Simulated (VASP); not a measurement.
# Gap, carriers and strain in GaP (F-43m), part 3 of 3

Wanted: where the band edges of GaP lie, how heavy the carriers are and how strain moves the gap. The start is a cell from a database of measured crystal structures.

VASP 6.6.1, plane waves and PAW; the level of theory is named at each step.

So far. Step 12 (Bands of the strained cell, strain hydrostatic 0.5 %): The path shows an indirect gap of 1.46 eV (valence top at Γ, conduction bottom between Γ and X). The least direct gap is 1.51 eV. Step 14 (Bands of the strained cell, strain along x -0.5 %): On this path the gap is indirect, 1.38 eV, with the valence top at Γ and the conduction bottom between Γ and Z. The least direct gap is 1.66 eV.

## Step 16: Bands of the strained cell, strain along x 0.5 %

Contents of INCAR:

```
SYSTEM = GaP
PREC = Accurate
ENCUT = 400
EDIFF = 1E-06
NELM = 100
ISMEAR = 0
SIGMA = 0.02
LREAL = .FALSE.
ALGO = Normal
GGA = CA
NBANDS = 21
LORBIT = 11
LWAVE = .FALSE.
LCHARG = .FALSE.
KPAR = 4
ISIF = 2
```

Contents of POSCAR:

```
GaP
1.0
    0.0000000000      2.7252500000      2.7252500000
    2.7388762500      0.0000000000      2.7252500000
    2.7388762500      2.7252500000      0.0000000000
Ga P
1 1
Direct
    0.0000000000      0.0000000000      0.0000000000
    0.7500000000      0.7500000000      0.7500000000
```

Contents of KPOINTS:

```
Automatic mesh
0
Gamma
8 8 8
0 0 0
```

Contents of KPOINTS_OPT:

```
Line mode
16
Line-mode
Reciprocal
  0.00000000   0.00000000   0.00000000 GAMMA
  0.50000000   0.00000000   0.50000000 X

  0.50000000   0.00000000   0.50000000 X
  0.25248137  -0.24751863   0.50000000 Y

  0.25248137  -0.24751863   0.50000000 Y
  0.00000000  -0.37375931   0.37375931 S

  0.00000000  -0.37375931   0.37375931 S
  0.00000000   0.00000000   0.00000000 GAMMA

  0.00000000   0.00000000   0.00000000 GAMMA
  0.00000000   0.50000000   0.50000000 Z

  0.00000000   0.50000000   0.50000000 Z
  0.00000000   0.37375931   0.62624069 S1

  0.00000000   0.37375931   0.62624069 S1
  0.00000000   0.00000000   0.50000000 N

  0.00000000   0.00000000   0.50000000 N
  0.50000000   0.25000000   0.75000000 P

  0.50000000   0.25000000   0.75000000 P
  0.25248137   0.50000000   0.75248137 Y1

  0.25248137   0.50000000   0.75248137 Y1
  0.00000000   0.50000000   0.50000000 Z

  0.50000000   0.00000000   0.50000000 X
  0.50000000   0.25000000   0.75000000 P
```

PAW data sets: Ga_d and P (LDA family, release 64).

Run with:

```
$ mpirun -np 4 vasp_std
```

Wall time 19 s (4 MPI ranks of Intel Xeon Platinum 8488C (Sapphire Rapids), shared host); peak memory 0.69 GiB.

Within 0.02 Å the cell has space group F-43m; at a tight tolerance a small distortion makes it I-4m2.

The electronic bands at the labelled points (eV, zero at the valence-band top; v1 is the highest filled band, c1 the lowest empty one):

| point | v3 | v2 | v1 | c1 | c2 | c3 | c4 |
| --- | --- | --- | --- | --- | --- | --- | --- |
| Γ | -0.03 | 0.00 | 0.00 | 1.59 | 3.78 | 3.78 | 3.79 |
| 0.47 of the way | -3.44 | -1.59 | -1.57 | 2.14 | 3.67 | 6.33 | 6.39 |
| X | -6.82 | -2.71 | -2.71 | 1.49 | 1.66 | 10.40 | 10.41 |
| 0.53 of the way | -6.71 | -3.24 | -3.16 | 2.73 | 2.91 | 8.23 | 8.31 |
| Y | -6.63 | -3.61 | -3.46 | 4.59 | 4.76 | 5.97 | 6.03 |
| 0.53 of the way | -6.62 | -3.89 | -2.76 | 2.98 | 4.80 | 6.89 | 7.27 |
| S | -6.63 | -3.99 | -2.24 | 2.08 | 4.75 | 8.07 | 8.10 |
| 0.47 of the way | -4.55 | -2.70 | -0.75 | 3.17 | 4.97 | 5.04 | 5.72 |
| Γ | -0.03 | 0.00 | 0.00 | 1.59 | 3.78 | 3.78 | 3.79 |
| 0.47 of the way | -3.47 | -1.56 | -1.56 | 2.18 | 3.66 | 6.36 | 6.36 |
| Z | -6.85 | -2.68 | -2.68 | 1.52 | 1.71 | 10.41 | 10.41 |
| 0.47 of the way | -6.80 | -3.20 | -2.58 | 1.71 | 2.55 | 9.41 | 9.62 |
| S1 | -6.63 | -3.99 | -2.24 | 2.08 | 4.75 | 8.07 | 8.10 |
| 0.47 of the way | -6.50 | -3.16 | -1.65 | 2.65 | 4.87 | 6.01 | 7.55 |
| N | -6.69 | -1.15 | -1.11 | 1.49 | 4.60 | 4.64 | 8.03 |
| 0.47 of the way | -6.49 | -3.08 | -1.86 | 3.18 | 4.13 | 6.22 | 7.79 |
| P | -6.61 | -3.61 | -3.46 | 4.55 | 4.71 | 5.89 | 5.97 |
| 0.53 of the way | -6.61 | -3.97 | -2.30 | 2.04 | 4.63 | 8.06 | 8.16 |
| Y1 | -6.63 | -3.61 | -3.46 | 4.59 | 4.76 | 5.97 | 6.03 |
| 0.47 of the way | -6.74 | -3.23 | -3.15 | 2.81 | 3.00 | 8.13 | 8.21 |
| Z | -6.85 | -2.68 | -2.68 | 1.52 | 1.71 | 10.41 | 10.41 |
| jump to X | -6.82 | -2.71 | -2.71 | 1.49 | 1.66 | 10.40 | 10.41 |
| 0.47 of the way | -6.73 | -3.15 | -3.09 | 2.48 | 2.66 | 8.49 | 8.59 |
| P | -6.61 | -3.61 | -3.46 | 4.55 | 4.71 | 5.89 | 5.97 |

Of the projections kept (Ga, P), the largest for each band there; the rest of the weight can lie on other orbitals:

| point | v3 | v2 | v1 | c1 | c2 | c3 | c4 |
| --- | --- | --- | --- | --- | --- | --- | --- |
| Γ | P 0.72 | P 0.72 | P 0.72 | Ga 0.50 | Ga 0.92 | Ga 0.92 | Ga 0.92 |
| X | Ga 0.76 | P 0.59 | P 0.59 | Ga 0.72 | Ga 0.74 | Ga 0.63 | Ga 0.64 |
| Y | Ga 0.78 | P 0.60 | P 0.52 | P 0.66 | P 0.53 | Ga 0.77 | Ga 0.96 |
| S | Ga 0.75 | P 0.56 | P 0.60 | Ga 0.72 | P 0.51 | Ga 0.57 | Ga 0.64 |
| Γ | P 0.72 | P 0.72 | P 0.72 | Ga 0.50 | Ga 0.92 | Ga 0.92 | Ga 0.92 |
| Z | Ga 0.76 | P 0.59 | P 0.59 | Ga 0.72 | Ga 0.74 | Ga 0.63 | Ga 0.63 |

## Step 17: Deformation of the gap

This step: gap under strain, LDA; plane waves and PAW (VASP 6.6.1).

The slopes are differences of the gaps above.

This step runs nothing: it gathers the runs above.

Where slopes are missing, an edge lies between the mesh points, and the path need not meet all the copies that this strain parts, so a lower one can be missed; linear strain along the axis, or along all three, without spin-orbit coupling; gaps are the least on mesh and path; a direction without two finished runs is left out; the two slopes differ by curvature, or where strain splits an edge or moves it to another point. Gap under strain:

| strain | gap at -0.5 % (eV) | gap unstrained (eV) | gap at +0.5 % (eV) | slope under compression (eV per unit strain) | slope under tension (eV per unit strain) |
| --- | --- | --- | --- | --- | --- |
| hydrostatic | 1.415 | 1.44 | 1.464 | 5.14 | 4.86 |
| along x | 1.384 | 1.44 | 1.425 | - | - |

## Step 18: Orbitals for bands with HSE06

This step: PBE; plane waves and PAW (Ga_d, P) (VASP 6.6.1).

The hybrid starts from PBE orbitals, which saves many expensive cycles.

Contents of INCAR:

```
SYSTEM = GaP
PREC = Accurate
ENCUT = 400
EDIFF = 1E-05
NELM = 100
ISMEAR = 0
SIGMA = 0.02
LREAL = .FALSE.
ALGO = Normal
GGA = PE
NBANDS = 15
LORBIT = 11
LWAVE = .TRUE.
LCHARG = .FALSE.
KPAR = 4
```

Contents of POSCAR:

```
GaP
1.0
    0.0000000000      2.7252500000      2.7252500000
    2.7252500000      0.0000000000      2.7252500000
    2.7252500000      2.7252500000      0.0000000000
Ga P
1 1
Direct
    0.0000000000      0.0000000000      0.0000000000
    0.7500000000      0.7500000000      0.7500000000
```

Contents of KPOINTS:

```
Automatic mesh
0
Gamma
4 4 4
0 0 0
```

Run with:

```
$ mpirun -np 4 vasp_std
```

The job ended after 4.8 s (4 MPI ranks; peak memory 0.53 GiB; 9.9 s of CPU time).

The PAW data sets were made with LDA, a small mismatch for this functional.

A gap read on the k-mesh alone can miss the band edges.

Numbers from this step:

```yaml
bands: 15
irreducible_k_points: 8
symmetry_operations: 24
free_energy_toten: -8.962 eV
fermi_energy: 4.928 eV
pressure: 2.509 GPa
conduction_bottom_at_k: 0.5, 0.5, 0
gap_on_the_k_mesh: 1.621 eV
least_direct_gap_on_the_k_mesh: 1.808 eV
```

At this level the gap is 1.62 eV on the k-mesh of the self-consistent run, which can miss the band edges.

## Step 19: Bands with HSE06

This step: HSE06; plane waves and PAW (Ga_d, P) (VASP 6.6.1).

A quarter of screened exact exchange corrects much of the semilocal gap error; its cost forces a coarser mesh.

Contents of INCAR:

```
SYSTEM = GaP
PREC = Accurate
ENCUT = 400
EDIFF = 1E-06
NELM = 100
ISMEAR = 0
SIGMA = 0.02
LREAL = .FALSE.
ALGO = Normal
LHFCALC = .TRUE.
AEXX = 0.25
GGA = PE
HFSCREEN = 0.2
LASPH = .TRUE.
NBANDS = 15
PRECFOCK = Fast
LORBIT = 11
LWAVE = .FALSE.
LCHARG = .FALSE.
KPAR = 4
ISIF = 2
```

POSCAR is that of step 18.

KPOINTS is that of step 18.

Contents of KPOINTS_OPT:

```
Line mode
8
Line-mode
Reciprocal
  0.00000000   0.00000000   0.00000000 GAMMA
  0.50000000   0.00000000   0.50000000 X

  0.50000000   0.00000000   0.50000000 X
  0.50000000   0.25000000   0.75000000 W

  0.50000000   0.25000000   0.75000000 W
  0.37500000   0.37500000   0.75000000 K

  0.37500000   0.37500000   0.75000000 K
  0.00000000   0.00000000   0.00000000 GAMMA

  0.00000000   0.00000000   0.00000000 GAMMA
  0.50000000   0.50000000   0.50000000 L

  0.50000000   0.50000000   0.50000000 L
  0.62500000   0.25000000   0.62500000 U

  0.62500000   0.25000000   0.62500000 U
  0.50000000   0.25000000   0.75000000 W

  0.50000000   0.25000000   0.75000000 W
  0.50000000   0.50000000   0.50000000 L

  0.50000000   0.50000000   0.50000000 L
  0.37500000   0.37500000   0.75000000 K

  0.62500000   0.25000000   0.62500000 U
  0.50000000   0.00000000   0.50000000 X
```

The run starts from files that an earlier step left in the folder.

Run with:

```
$ mpirun -np 4 vasp_std
```

Elapsed: 1.9 min, on 4 MPI ranks; peak memory 0.97 GiB; 7.6 min of CPU time.

The k-mesh is coarse for exact exchange; levels may shift by about 0.1 eV on a finer one.

This step gave:

| Property | Result |
| --- | --- |
| SCF cycles | 10 |
| free energy (TOTEN) | -10.72 eV |
| Fermi energy | 4.463 eV |
| pressure | 0.5760 GPa |
| least gap on mesh and path | 2.292 eV |
| least direct gap on mesh and path | 2.848 eV |
| conduction bottom at k | 0.4286, 0, 0.4286 |

Electronic bands along the path, in eV, zero at the valence-band top; v1 is the highest filled band, c1 the lowest empty one:

| point | v3 | v2 | v1 | c1 | c2 | c3 | c4 |
| --- | --- | --- | --- | --- | --- | --- | --- |
| Γ | 0.00 | 0.00 | 0.00 | 2.85 | 4.79 | 4.79 | 4.79 |
| 0.43 of the way | -3.23 | -1.50 | -1.50 | 3.24 | 4.87 | 7.22 | 7.22 |
| X | -7.32 | -2.91 | -2.91 | 2.32 | 2.60 | 12.07 | 12.07 |
| 0.43 of the way | -7.23 | -3.31 | -3.24 | 3.21 | 3.50 | 10.17 | 10.28 |
| W | -7.07 | -3.87 | -3.67 | 5.53 | 6.00 | 7.06 | 7.16 |
| 0.43 of the way | -7.06 | -4.10 | -3.14 | 4.25 | 5.85 | 7.86 | 8.22 |
| K | -7.08 | -4.25 | -2.44 | 2.95 | 5.76 | 9.45 | 9.47 |
| 0.43 of the way | -5.15 | -3.08 | -0.94 | 4.26 | 6.27 | 6.36 | 6.93 |
| Γ | 0.00 | 0.00 | 0.00 | 2.85 | 4.79 | 4.79 | 4.79 |
| 0.43 of the way | -3.45 | -0.57 | -0.57 | 3.21 | 5.59 | 5.59 | 6.82 |
| L | -7.21 | -1.21 | -1.21 | 2.55 | 5.63 | 5.63 | 9.30 |
| 0.57 of the way | -6.96 | -3.48 | -1.86 | 3.57 | 6.20 | 7.33 | 8.60 |
| U | -7.08 | -4.25 | -2.44 | 2.95 | 5.76 | 9.45 | 9.47 |
| 0.43 of the way | -7.07 | -4.16 | -2.89 | 3.73 | 5.82 | 8.29 | 8.68 |
| W | -7.07 | -3.87 | -3.67 | 5.53 | 6.00 | 7.06 | 7.16 |
| 0.57 of the way | -7.00 | -3.07 | -1.85 | 4.14 | 5.13 | 7.18 | 9.14 |
| L | -7.21 | -1.21 | -1.21 | 2.55 | 5.63 | 5.63 | 9.30 |
| 0.57 of the way | -6.96 | -3.48 | -1.86 | 3.57 | 6.20 | 7.33 | 8.60 |
| K | -7.08 | -4.25 | -2.44 | 2.95 | 5.76 | 9.45 | 9.47 |
| jump to U | -7.08 | -4.25 | -2.44 | 2.95 | 5.76 | 9.45 | 9.47 |
| 0.43 of the way | -7.23 | -3.63 | -2.75 | 2.61 | 3.82 | 10.66 | 10.81 |
| X | -7.32 | -2.91 | -2.91 | 2.32 | 2.60 | 12.07 | 12.07 |

Of the projections kept (Ga, P), the largest for each band there; the rest of the weight can lie on other orbitals:

| point | v3 | v2 | v1 | c1 | c2 | c3 | c4 |
| --- | --- | --- | --- | --- | --- | --- | --- |
| Γ | P 0.71 | P 0.71 | P 0.71 | P 0.51 | Ga 0.92 | Ga 0.92 | Ga 0.92 |
| X | Ga 0.74 | P 0.59 | P 0.59 | Ga 0.72 | Ga 0.77 | Ga 0.64 | Ga 0.64 |
| W | Ga 0.76 | P 0.60 | P 0.53 | P 0.64 | Ga 0.51 | Ga 0.96 | Ga 0.76 |
| K | Ga 0.74 | P 0.56 | P 0.60 | Ga 0.74 | Ga 0.53 | Ga 0.55 | Ga 0.64 |
| Γ | P 0.71 | P 0.71 | P 0.71 | P 0.51 | Ga 0.92 | Ga 0.92 | Ga 0.92 |
| L | Ga 0.62 | P 0.63 | P 0.63 | Ga 0.66 | Ga 0.85 | Ga 0.85 | P 0.58 |

At this level the gap is 2.29 eV.

## Step 20: Results

| Quantity | Value |
| --- | --- |
| gap, LDA | 1.44 eV |
| gap with spin-orbit coupling | 1.41 eV |
| gap, HSE06 without spin-orbit coupling | 2.29 eV |
| electron masses, over the table's valid entries, with spin-orbit coupling | 0.23 to 1.1 electron masses |
| hole masses, over the table's valid entries, with spin-orbit coupling | 0.14 to 0.36 electron masses |
| mean electronic dielectric constant | 11.0 |

In words: In this F-43m structure the LDA gap is 1.44 eV and indirect; the smallest direct gap is 1.64 eV. Spin-orbit coupling changes the gap by -29 meV on the same mesh. HSE06, on a coarser mesh, gives 2.29 eV, 0.85 eV more. Along x and z spin-orbit coupling splits an edge linearly in k, so no single mass describes it there; the table's values are means over the split pair. For the other bands and directions, the masses of the two step lengths differ by up to 8 %, so those bands are near parabolic there; other directions were not tested. The strain series leaves spin-orbit coupling out, which changes how the degenerate or nearly degenerate top splits under uniaxial strain, so those slopes would differ with it. Stretching all axes by 0.5 % moves the gap by +24 meV. Where a small direct gap sets a mass, a semilocal functional that makes the gap too small makes the mass too light; phonons, excitons and temperature are left out.

[Lines on the potential files, build, host, timing and source positions are cut from VASP's logs without a mark.]

[Logs are printed without paths, hosts, clocks, repeated set-up lines and the standing remarks that a program may print on its own settings, such as how far it seeks lower states.]

[Hosts, paths, dates, database ids (printed as entryN), source tags and the programs' standing remarks are cut or masked in the printed files.]

[In band tables of VASP the shares of atoms and orbitals are scaled to a sum of 1 inside the atoms' spheres.]

[Gaps and slopes under strain along one axis are those of the sampled path and mesh points; where strain splits equal valleys, another of them can be the edge.]
